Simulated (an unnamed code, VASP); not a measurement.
# K2Se in two plane-wave programs

Wanted: the spread between two codes on one cell, functional and k mesh.

Calculated with the unnamed code; plane waves, with VASP 6.6.1 beside it; single point at PBEsol.

## (1) The starting structure

It takes space group Fm-3m (No. 225, cubic). The conventional cell has a = 7.676 Å, b = 7.676 Å, c = 7.676 Å, α = 90.00°, β = 90.00°, γ = 90.00°. Se has 8 K at 3.32 Å nearest. Nearest to K lie 4 Se at 3.32 Å. Farther neighbours and most contacts between anions are not listed.

Structure file:

```
Se K
1.0
     0.00000    3.83800    3.83800
     3.83800    0.00000    3.83800
     3.83800    3.83800    0.00000
Se K
1 2
Direct
  0.00000 0.00000 0.00000
  0.75000 0.75000 0.75000
  0.25000 0.25000 0.25000
```

## (2) VASP: single point, PBEsol

A single point gives forces, pressure and levels at one fixed geometry, so differences don't come from the geometry; what else differs is listed under the comparison.

Lines of VASP's logs that name or quote its potential files are left out.

INCAR

```
SYSTEM = K2Se
PREC = Accurate
ENCUT = 400
EDIFF = 1E-05
NELM = 100
ISMEAR = 0
SIGMA = 0.05
LREAL = .FALSE.
ALGO = Normal
GGA = PS
NBANDS = 18
LORBIT = 11
LWAVE = .FALSE.
LCHARG = .FALSE.
KPAR = 4
```

POSCAR

```
K2Se
1.0
    0.0000000000      3.8380000000      3.8380000000
    3.8380000000      0.0000000000      3.8380000000
    3.8380000000      3.8380000000      0.0000000000
Se K
1 2
Direct
    0.0000000000      0.0000000000      0.0000000000
    0.7500000000      0.7500000000      0.7500000000
    0.2500000000      0.2500000000      0.2500000000
```

KPOINTS

```
Automatic mesh
0
Gamma
6 6 6
0 0 0
```

PAW data sets: Se and K_sv (PBE family, release 64).

The run is started by

```console
mpirun -np 4 vasp_std
```

Numbers of over 12 decimals in the logs are rounded to 6 here.

Output:

```text
[banner, memory and clock lines left out]
running    4 mpi-ranks, on    1 nodes
 distrk:  each k-point on    1 cores,    4 groups
 distr:  one band on    1 cores,    1 groups

 POSCAR found type information on POSCAR SeK
 POSCAR found :  2 types and       3 ions
|                                                                             |
|               ----> ADVICE to this user running VASP <----                  |
|                                                                             |
|     You enforced a specific xc type in the INCAR file but a different       |
|     [... a line on the potential file left out ...]
|     I HOPE YOU KNOW WHAT YOU ARE DOING!                                     |
|                                                                             |

 LDA part: xc-table for (Slater+PW92), standard interpolation
 POSCAR, INCAR and KPOINTS ok, starting setup
 FFT: planning ... GRIDC
 FFT: planning ... GRID_SOFT
 FFT: planning ... GRID
 WAVECAR not read
 entering main loop
       N       E                     dE             d eps       ncg     rms          rms(c)
DAV:   1     0.130849252483E+03    0.13085E+03   -0.95134E+03   576   0.936E+02
DAV:   2     0.178509662292E+00   -0.13067E+03   -0.12715E+03   640   0.275E+02
DAV:   3    -0.101987543793E+02   -0.10377E+02   -0.10353E+02  1068   0.590E+01
DAV:   4    -0.104032496625E+02   -0.20450E+00   -0.20442E+00   814   0.784E+00
DAV:   5    -0.104108007789E+02   -0.75511E-02   -0.75508E-02   932   0.102E+00    0.480E+00
DAV:   6    -0.946025775082E+01    0.95054E+00   -0.22969E+00   740   0.603E+00    0.403E+00
DAV:   7    -0.936417858181E+01    0.96079E-01   -0.92735E-01   734   0.311E+00    0.264E+00
DAV:   8    -0.938584974977E+01   -0.21671E-01   -0.22627E-01   640   0.196E+00    0.819E-01
DAV:   9    -0.937308520736E+01    0.12765E-01   -0.62846E-02   666   0.774E-01    0.309E-01
DAV:  10    -0.937607989118E+01   -0.29947E-02   -0.60358E-03   632   0.316E-01    0.847E-02
DAV:  11    -0.937621191188E+01   -0.13202E-03   -0.17720E-03   778   0.131E-01    0.708E-02
DAV:  12    -0.937635345121E+01   -0.14154E-03   -0.41281E-04   604   0.701E-02    0.281E-02
DAV:  13    -0.937634700378E+01    0.64474E-05   -0.75961E-05   704   0.250E-02
   1 F= -.93763470E+01 E0= -.93763470E+01  d E =-.571098E-16
```

Hardware: 4 MPI ranks of Intel Xeon 6975P-C (Granite Rapids), shared host.

From OUTCAR (step 2):

```text
ion  position               nearest neighbor table
   1  0.000  0.000  0.000-
   2  0.750  0.750  0.750-
   3  0.250  0.250  0.250-

  LATTYP: Found a face centered cubic cell.
 ALAT       =     7.6760000000

 Subroutine GETGRP returns: Found 48 space group operations
 (whereof 48 operations were pure point group operations)

The static configuration has the point symmetry O_h .

 Found     16 irreducible k-points:

   k-points           NKPTS =     16   k-points in BZ     NKDIM =     16   number of bands    NBANDS=     18

   dimension x,y,z NGX =    36 NGY =   36 NGZ =   36
   dimension x,y,z NGXF=    72 NGYF=   72 NGZF=   72

   ENCUT  =  400.0 eV  29.40 Ry    5.42 a.u.   8.85  8.85  8.85*2*pi/ulx,y,z

   NELECT =      24.0000    total number of electrons

 k-points in reciprocal lattice and weights: Automatic mesh
   0.00000000  0.00000000  0.00000000       0.005
   0.16666667  0.00000000  0.00000000       0.037
   0.33333333  0.00000000  0.00000000       0.037
   0.50000000  0.00000000  0.00000000       0.019
   0.16666667  0.16666667  0.00000000       0.028
   0.33333333  0.16666667  0.00000000       0.111
   0.50000000  0.16666667  0.00000000       0.111
  -0.33333333  0.16666667  0.00000000       0.111
  -0.16666667  0.16666667  0.00000000       0.056
[...]
-0.33333333  0.33333333  0.16666667       0.111
  -0.33333333  0.50000000  0.16666667       0.056

 average (electrostatic) potential at core
       1 -56.1441       2 -37.0592       3 -37.0592

 E-fermi :  -0.4682

 k-point     1 :       0.0000    0.0000    0.0000
  band No.  band energies     occupation
    ...
      8     -13.3563      2.00000
      9     -10.7752      2.00000
     10      -0.8815      2.00000
     11      -0.8815      2.00000
     12      -0.8815      2.00000
     13       1.3114      0.00000
     14       4.5348      0.00000
     15       4.5348      0.00000
     16       6.5701      0.00000
     17       6.5701      0.00000
    ...

 k-point     2 :       0.1667    0.0000    0.0000
  band No.  band energies     occupation
    ...
      8     -13.3699      2.00000
      9     -10.7301      2.00000
     10      -1.0996      2.00000
     11      -0.8558      2.00000
     12      -0.8558      2.00000
     13       1.8789      0.00000
     14       4.5496      0.00000
     15       4.5496      0.00000
     16       5.9357      0.00000
     17       6.4803      0.00000
    ...

 k-point     3 :       0.3333    0.0000    0.0000
  band No.  band energies     occupation
    ...
      8     -13.4061      2.00000
      9     -10.6448      2.00000
     10      -1.3476      2.00000
     11      -0.8045      2.00000
     12      -0.8045      2.00000
     13       2.9016      0.00000
     14       4.6511      0.00000
     15       4.6511      0.00000
     16       4.8082      0.00000
     17       6.2999      0.00000
    ...

  Total       -0.2663350     -0.2663350     -0.2663350      0.0000000      0.0000000      0.0000000
  in kB       -3.7739300     -3.7739300     -3.7739300      0.0000000      0.0000000      0.0000000
  external PRESSURE =      -3.7739300 kB  Pullay stress =       0.0000000 kB

  energy-cutoff  :      400.00
  volume of cell :      113.07
      direct lattice vectors                 reciprocal lattice vectors
     0.000000000  3.838000000  3.838000000    -0.130276186  0.130276186  0.130276186
     3.838000000  0.000000000  3.838000000     0.130276186 -0.130276186  0.130276186
     3.838000000  3.838000000  0.000000000     0.130276186  0.130276186 -0.130276186

 POSITION                                       TOTAL-FORCE (eV/Angst)
 -----------------------------------------------------------------------------------
      0.00000      0.00000      0.00000        -0.000000      0.000000     -0.000000
      5.75700      5.75700      5.75700        -0.000000     -0.000000      0.000000
      1.91900      1.91900      1.91900         0.000000      0.000000      0.000000
 -----------------------------------------------------------------------------------
    total drift:                                0.000000      0.000000      0.000000

  FREE ENERGIE OF THE ION-ELECTRON SYSTEM (eV)
  ---------------------------------------------------
  free  energy   TOTEN  =        -9.3763470038 eV

  energy  without entropy=       -9.3763470038  energy(sigma->0) =       -9.37634700

 total charge
# of ion       s       p       d       tot
------------------------------------------
    1        1.433   2.399   0.001   3.833
    2        1.965   5.561   0.032   7.558
    3        1.965   5.561   0.032   7.558
--------------------------------------------------
tot          5.362  13.521   0.065  18.949

[... 3 further parts left out ...]
```

The run ends at a pressure of -0.38 GPa.

## (3) the unnamed code: single point, PBEsol

The unnamed code runs on its default PAW (the set named soft_2) files.

The same cell, functional, mesh and smearing now go to the unnamed code, which takes its cutoff from its data sets.

input.yaml

```yaml
crystal:
  lattice:
    - [0.0, 3.838, 3.838]
    - [3.838, 0.0, 3.838]
    - [3.838, 3.838, 0.0]
  atoms:
    - { symbol: Se, position: [0.0, 0.0, 0.0] }
    - { symbol: K, position: [0.75, 0.75, 0.75] }
    - { symbol: K, position: [0.25, 0.25, 0.25] }
hamiltonian:
  xc: pbesol
  pseudopotentials: { kind: paw }
kpoints:
  mp_grid: { grid: [6, 6, 6] }
scf:
  occupations: { method: gaussian, width: 0.05 }
  n_extra_bands: 4
output:
  forces: true
  stress: true
  eigenvalues: true
  write_density: true
  write_potential: true
  elf: true
  volumetric_format: npy
```

The run is started by

```console
dft run input.yaml --threads 2 --pin off --max-ram 4608MiB --backend cpu --events-out ev --progress --plain --runs-dir out
```

Output:

```text
scf.n_extra_bands = 4 over 17 filled bands (N_el = 34.0): the run solves 21 bands
Engine: dft, aarch64-unknown-linux-gnu
Pseudopotentials: kind: paw
Pseudopotential: Se, paw, valence charge 16, recommended cutoff 420 eV (normal), Se.paw
Pseudopotential: K, paw, valence charge 9, recommended cutoff 420 eV (normal), K.paw
Functional definition: PBEsol
  exchange = pbesol_x
  correlation = pbesol_c
Crystal: 3 atoms, lattice volume = 113.069 Å³
Basis set: ecut = 420 eV, 2229 PW (Γ), exchange–correlation on 80×80×80 points (8 copies of the dense FFT grid, shifted against one another)
Bands: 21, of which v1, the nominal top of the filled ones, is band 17 counted from 1 (16 counted from 0)
Symmetry: 48 space group operations
Space group: Fm-3m (ITA 225), of the structure as read, at distance tolerance 4.8e-5 Å
k-points: 16 of 216
Non-local potential: Se, projectors of the file, l = 0: 2, l = 1: 2, l = 2: 3, l = 3: 1
Non-local potential: K, projectors of the file, l = 0: 3, l = 1: 2, l = 2: 2
PAW form: soft (Blöchl's): semilocal exchange-correlation on the pseudo side does not see the compensation charge
PAW frozen core: Se, regenerated for the run's functional, and the local potential with it (the file was generated under x = pbe(κ = 0.804, μ = 0.219515), c = pbe(β = 0.066725))
PAW frozen core: K, regenerated for the run's functional, and the local potential with it (the file was generated under x = pbe(κ = 0.804, μ = 0.219515), c = pbe(β = 0.066725))
PAW one-centre angular grid: Se, 590 points (default); XC on 64 Gauss nodes
PAW one-centre angular grid: K, 110 points (default); XC on 64 Gauss nodes
Initial density: superposition of atomic densities (neutral atoms: chi_scale 0, normalization atom), corrected by the library's trained network
Initial wavefunctions: pseudopotential atomic-orbital guess
Functional: x = pbesol(κ = 0.804, μ = 0.123457), c = pbesol(β = 0.046)
SCF iter   1: F=—  HF=-8459.530054 eV  |F-HF|=—  |Δ(HF+E_count)|=         —  Δρ=1.94e-3  dr2=3.91e-3  ethr=1.77e-3  ⟨swp⟩=6.1  Hψ=1641  notcnv=0
preconditioner: auto → none  [insulator: Δε(μ)=2.055 eV  Ē_g=13.770 eV  σ=0.050 eV  W_gap=1.00  n_scr=14 (ndim 8)  ℏωp=15.6 eV  f_vac=0.193  D(μ)=0.00/eV (n_scr^D=0)  ε∞_Penn≈2.3]
SCF iter   2: F=—  HF=-8459.527587 eV  |F-HF|=—  |Δ(HF+E_count)|=   2.47e-3  Δρ=7.44e-4  dr2=2.50e-4  ethr=1.15e-5  ⟨swp⟩=2.1  Hψ=665  notcnv=0
SCF iter   3: F=—  HF=-8459.527638 eV  |F-HF|=—  |Δ(HF+E_count)|=   5.03e-5  Δρ=2.68e-4  dr2=5.14e-5  ethr=7.35e-7  ⟨swp⟩=2.9  Hψ=608  notcnv=0
SCF iter   4: F=—  HF=-8459.527655 eV  |F-HF|=—  |Δ(HF+E_count)|=   1.71e-5  Δρ=8.50e-5  dr2=7.21e-6  ethr=1.51e-7  ⟨swp⟩=2.2  Hψ=428  notcnv=0
SCF iter   5: F=—  HF=-8459.527655 eV  |F-HF|=—  |Δ(HF+E_count)|=   5.61e-7  Δρ=9.60e-6  dr2=1.16e-7  ethr=2.12e-8  ⟨swp⟩=2.7  Hψ=543  notcnv=0
SCF iter   6: F=-8459.527656 eV  HF=-8459.527656 eV  |F-HF|=3.63e-8  |Δ(HF+E_count)|=   3.27e-7  Δρ=3.45e-6  dr2=1.06e-8  ethr=2.94e-10  ⟨swp⟩=9.9  Hψ=2273  notcnv=0
SCF 1 converged in 6 iterations: F = -8459.527656 eV  dr2 = 1.06e-8
  greatest PAW one-centre occupation: 1.000 electrons in one spin orbital (limit 2), on the Se atom at site 0 (counted from 0), in its partial waves of l = 2
SCF converged after 6 iterations
Free energy (F): -8459.527656 eV
Harris-Foulkes:  -8459.527656 eV  (|F-HF|=3.63e-8)
Internal energy: -8459.527656 eV  (E = F + TS)
E sigma→0 (E₀):  -8459.527656 eV
Fermi energy:    3.738018 eV
--- Per-component energies (eV) ---
  E_band       = -647.344240
  E_kinetic    = 626.930068
  E_local      = -4285.024293  (includes V_loc(G=0)·N_el)
  E_nonlocal   = -565.784860
  E_hartree    = 1921.755100
  E_xc         = -370.823753
  E_vxc        = -426.169500  (∫ρ·V_xc dr)
  E_paw        = -3391.372944  (= ΣΔE_a)
  E_vpaw       = 159.193359  (= ΣTr[D̂ρ^β])
  E_aug_tail   = -0.000593  (compensation charges beyond the density's cutoff)
  E_ewald      = -2396.430602
  E_core_change = 1.224221  (= ΣΔE_core)
  E_smearing   = -0.000000  (= −TS)
  E_closure    = 0.000000  (closes the sum)
  Σ components = -8459.527656   (vs F -8459.527656, Δ=0.00e0)
--- Forces (eV/Å), atoms counted from 1 ---
  atom   1  Se    -0.00000000    -0.00000000     0.00000000
  atom   2  K     -0.00000000    -0.00000000    -0.00000000
  atom   3  K     -0.00000000    -0.00000000    -0.00000000
  max |Σ_I F_I| component: 3.24e-17 eV/Å
--- Stress (GPa, compression-positive) ---
       -0.418862      -0.000000       0.000000
        0.000000      -0.418862      -0.000000
        0.000000      -0.000000      -0.418862
  P = ⅓ Tr σ = -0.4189 GPa (-4.189 kbar)
--- Band table (eV; the first three rows and the last of 16) ---
  k-point 0: bands = [... 13 lower, -7.3268, 2.5715, 2.5715, 2.5715, 4.7661, 7.9927, 7.9927, 10.0142]
  k-point 1: bands = [... 13 lower, -7.2819, 2.3543, 2.5973, 2.5973, 5.3328, 8.0069, 8.0069, 9.3852]
  k-point 2: bands = [... 13 lower, -7.1971, 2.1076, 2.6488, 2.6488, 6.3548, 8.1069, 8.1069, 8.2612]
  k-point 15: bands = [... 13 lower, -7.1148, 2.1150, 2.4995, 2.6915, 6.1736, 7.8874, 8.5804, 9.1648]
```

Run time: 2.9 s. Hardware: 2 threads of Arm Neoverse N1, shared host; peak memory 0.37 GiB.

In the SCF lines HF is the Harris–Foulkes energy and dr2 the Hartree energy of the density residual, in eV; the loop may stop once dr2 is under the threshold and the program's other checks hold. Hψ counts applications of the Hamiltonian.

The run ends at a pressure of -0.42 GPa.

## (4) Differences

Known differences besides the potentials themselves: the data sets hold 34 valence electrons in the unnamed code (default PAW (the set named soft_2) files) and 24 in VASP; the cutoff is 420 eV in the unnamed code and 400 eV in VASP; the unnamed code makes its cores anew for this functional, VASP keeps those of its PBE data sets; VASP leaves aspherical gradient terms in its spheres out (LASPH is not set), the unnamed code keeps them. Total energies have different zeros and are not compared.

Compared:

| quantity | unnamed code | VASP | difference |
| --- | --- | --- | --- |
| pressure (GPa) | -0.42 | -0.38 | -0.04 |
| gap on the k mesh (eV) | 2.058 | 2.058 | +0.001 |

A gap on the mesh is an upper bound, since the band edges may lie between its points.

## (5) Results

```
difference in gap on the k mesh (single point, PBEsol) : 7.3e-4 eV
```

**Reading.** The difference in gap on the k mesh is 7.3e-4 eV (single point, PBEsol), within the 0.08 eV picked in this series as the mark of a large difference. How closely two codes agree says nothing of how well the functional describes the real material.

[Lines on the potential files, build, host, timing and source positions are cut from VASP's logs without a mark.]

[Logs are printed without paths, hosts, clocks, repeated set-up lines and the standing remarks that a program may print on its own settings, such as how far it seeks lower states.]

[Hosts, paths, dates, database ids (printed as entryN), source tags and the programs' standing remarks are cut or masked in the printed files.]
